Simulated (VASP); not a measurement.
# Settings for InAg: energy along a vibration (SMASS = -2)

InAg, Pm-3m (no. 221), atoms displaced along the mode, 2 atoms in the cell. PBEsol, energy along a line of displacements; PAW potentials In, Ag (PBE set). VASP 6.6.1.

Wanted: harmonic frequency within 1 %.

Space group without the displacement: Pm-3m (no. 221); Mode: optical mode at Gamma along [111].

POSCAR of the starting run:
```
InAg
1.0
    3.4647886600      0.0000000000      0.0000000000
    0.0000000000      3.4647886600      0.0000000000
    0.0000000000      0.0000000000      3.4647886600
In Ag
1 1
Direct
    0.4935426736      0.4935426736      0.4935426736
    0.0068733630      0.0068733630      0.0068733630

    0.0055933178   0.0055933178   0.0055933178
   -0.0059536876  -0.0059536876  -0.0059536876
```

The series start from k mesh: 6 × 6 × 6; Cutoff (eV): 330; Step along the mode (Å): 0.02; Smearing width (eV): 0.15. Each series keeps the choices made before it, and each single choice may use up half of a tolerance.

## k mesh

| k mesh | Harmonic frequency (THz) | Time (s) |
|---|---|---|
| 3 × 3 × 3 | 2.778 | 17 |
| 4 × 4 × 4 | 2.814 | 22 |
| 5 × 5 × 5 | 2.723 | 27 |
| 6 × 6 × 6 | 2.869 | 41 |
| 7 × 7 × 7 | 2.792 | 56 |
| 9 × 9 × 9 | 2.776 | 106 |
| 11 × 11 × 11 (reference) | 2.792 | 192 |

Chosen: 11 × 11 × 11; the next looser run is off by more than half of the tolerance, so convergence isn't shown beyond this value.

## Cutoff (eV)

| Cutoff (eV) | Harmonic frequency (THz) | Time (s) |
|---|---|---|
| 180 | 2.659 | 80 |
| 220 | 2.761 | 157 |
| 250 | 2.784 | 155 |
| 290 | 2.788 | 188 |
| 330 | 2.792 | 192 |
| 380 (reference) | 2.8 | 196 |

Chosen: 290, the loosest value from which every tighter one stays within half of the tolerance.

## Smearing width (eV)

| Smearing width (eV) | Harmonic frequency (THz) |
|---|---|
| 0.4 | 2.771 |
| 0.3 | 2.774 |
| 0.2 | 2.776 |
| 0.15 | 2.778 |
| 0.1 (reference) | 2.78 |

Chosen: 0.4.

These runs use the 11 × 11 × 11 mesh, and narrower widths need denser meshes.

Also changed on the way: Step along the mode (Å): 0.08.

## All choices together

| Input | Harmonic frequency (THz) | Time (s) |
|---|---|---|
| defaults on a coarse mesh (naive) | 2.764 | 2.5 |
| chosen settings | 2.778 | 255 |
| reference settings throughout | 2.805 | 194 |

The chosen settings stay within the tolerance of the reference run, but the reference itself isn't shown to be converged in: k mesh.

The joint check then changed Cutoff (eV) from 290 to 330; Smearing width (eV) from 0.4 to 0.3, and the input below holds these values.

## The input

INCAR:
```
SYSTEM = InAg
ALGO = Normal
EDIFF = 1E-7
ENCUT = 330
GGA = PS
IBRION = 0
ISMEAR = 1
ISYM = 0
IWAVPR = 11
KPAR = 2
LASPH = .TRUE.
LCHARG = .FALSE.
LREAL = .FALSE.
LWAVE = .FALSE.
NELMIN = 4
NSW = 9
POTIM = 1
PREC = Accurate
SIGMA = 0.3
SMASS = -2
```

KPOINTS:
```
Automatic mesh
0
Gamma
  11 11 11
  0 0 0
```

POSCAR:
```
InAg
1.0
    3.4647886600      0.0000000000      0.0000000000
    0.0000000000      3.4647886600      0.0000000000
    0.0000000000      0.0000000000      3.4647886600
In Ag
1 1
Direct
    0.4741706945      0.4741706945      0.4741706945
    0.0274934522      0.0274934522      0.0274934522

    0.0223732712   0.0223732712   0.0223732712
   -0.0238147503  -0.0238147503  -0.0238147503
```

Commands:
```
cat potpaw_PBE.64/In/POTCAR potpaw_PBE.64/Ag/POTCAR > POTCAR
mpirun -np 2 vasp_std > vasp.out
```

The chosen input took VASP 6.6.1 255 s on 2 cores (Intel Xeon Platinum 8259CL @ 2.50GHz (Skylake/Cascade Lake)), a shared host.
